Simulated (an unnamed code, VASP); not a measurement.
## Cd3Ir in VASP and in the unnamed code

```
Cd Ir
1.0
     4.15348    0.00000    0.00000
     0.00000    4.15348    0.00000
     0.00000    0.00000    4.15348
Cd Ir
3 1
Direct
  0.00000 0.50000 0.50000
  0.50000 0.00000 0.50000
  0.50000 0.50000 0.00000
  0.00000 0.00000 0.00000
```

Alike in both runs: functional BLYP; dispersion D3(BJ); k mesh 5 × 5 × 5; occupations fermi-dirac, width 0.05 eV; no spin polarisation.

The unnamed code relaxed the structure, and its values are those at the end. VASP's run is a single point on that final structure, the one shown.

|  | VASP | unnamed code |
| --- | --- | --- |
| version | VASP 6.6.1 | unnamed code |
| potentials or method | VASP PAW PBE potentials, release 64 (Cd, Ir) | plane waves, PAW |
| plane-wave cutoff (eV) | 520 | 420 |
| valence electrons in the cell | 45 | 77 |

|  | VASP | unnamed code | unnamed code less VASP |
| --- | --- | --- | --- |
| pressure (GPa) | 1.4 | 0.0 | -1.38 |

VASP's potentials were made for PBE, not for BLYP. VASP's potentials hold 45 valence electrons a cell and the unnamed code's 77, so a difference there can come from the potentials and not from the codes.

Neither program's run includes spin-orbit coupling.
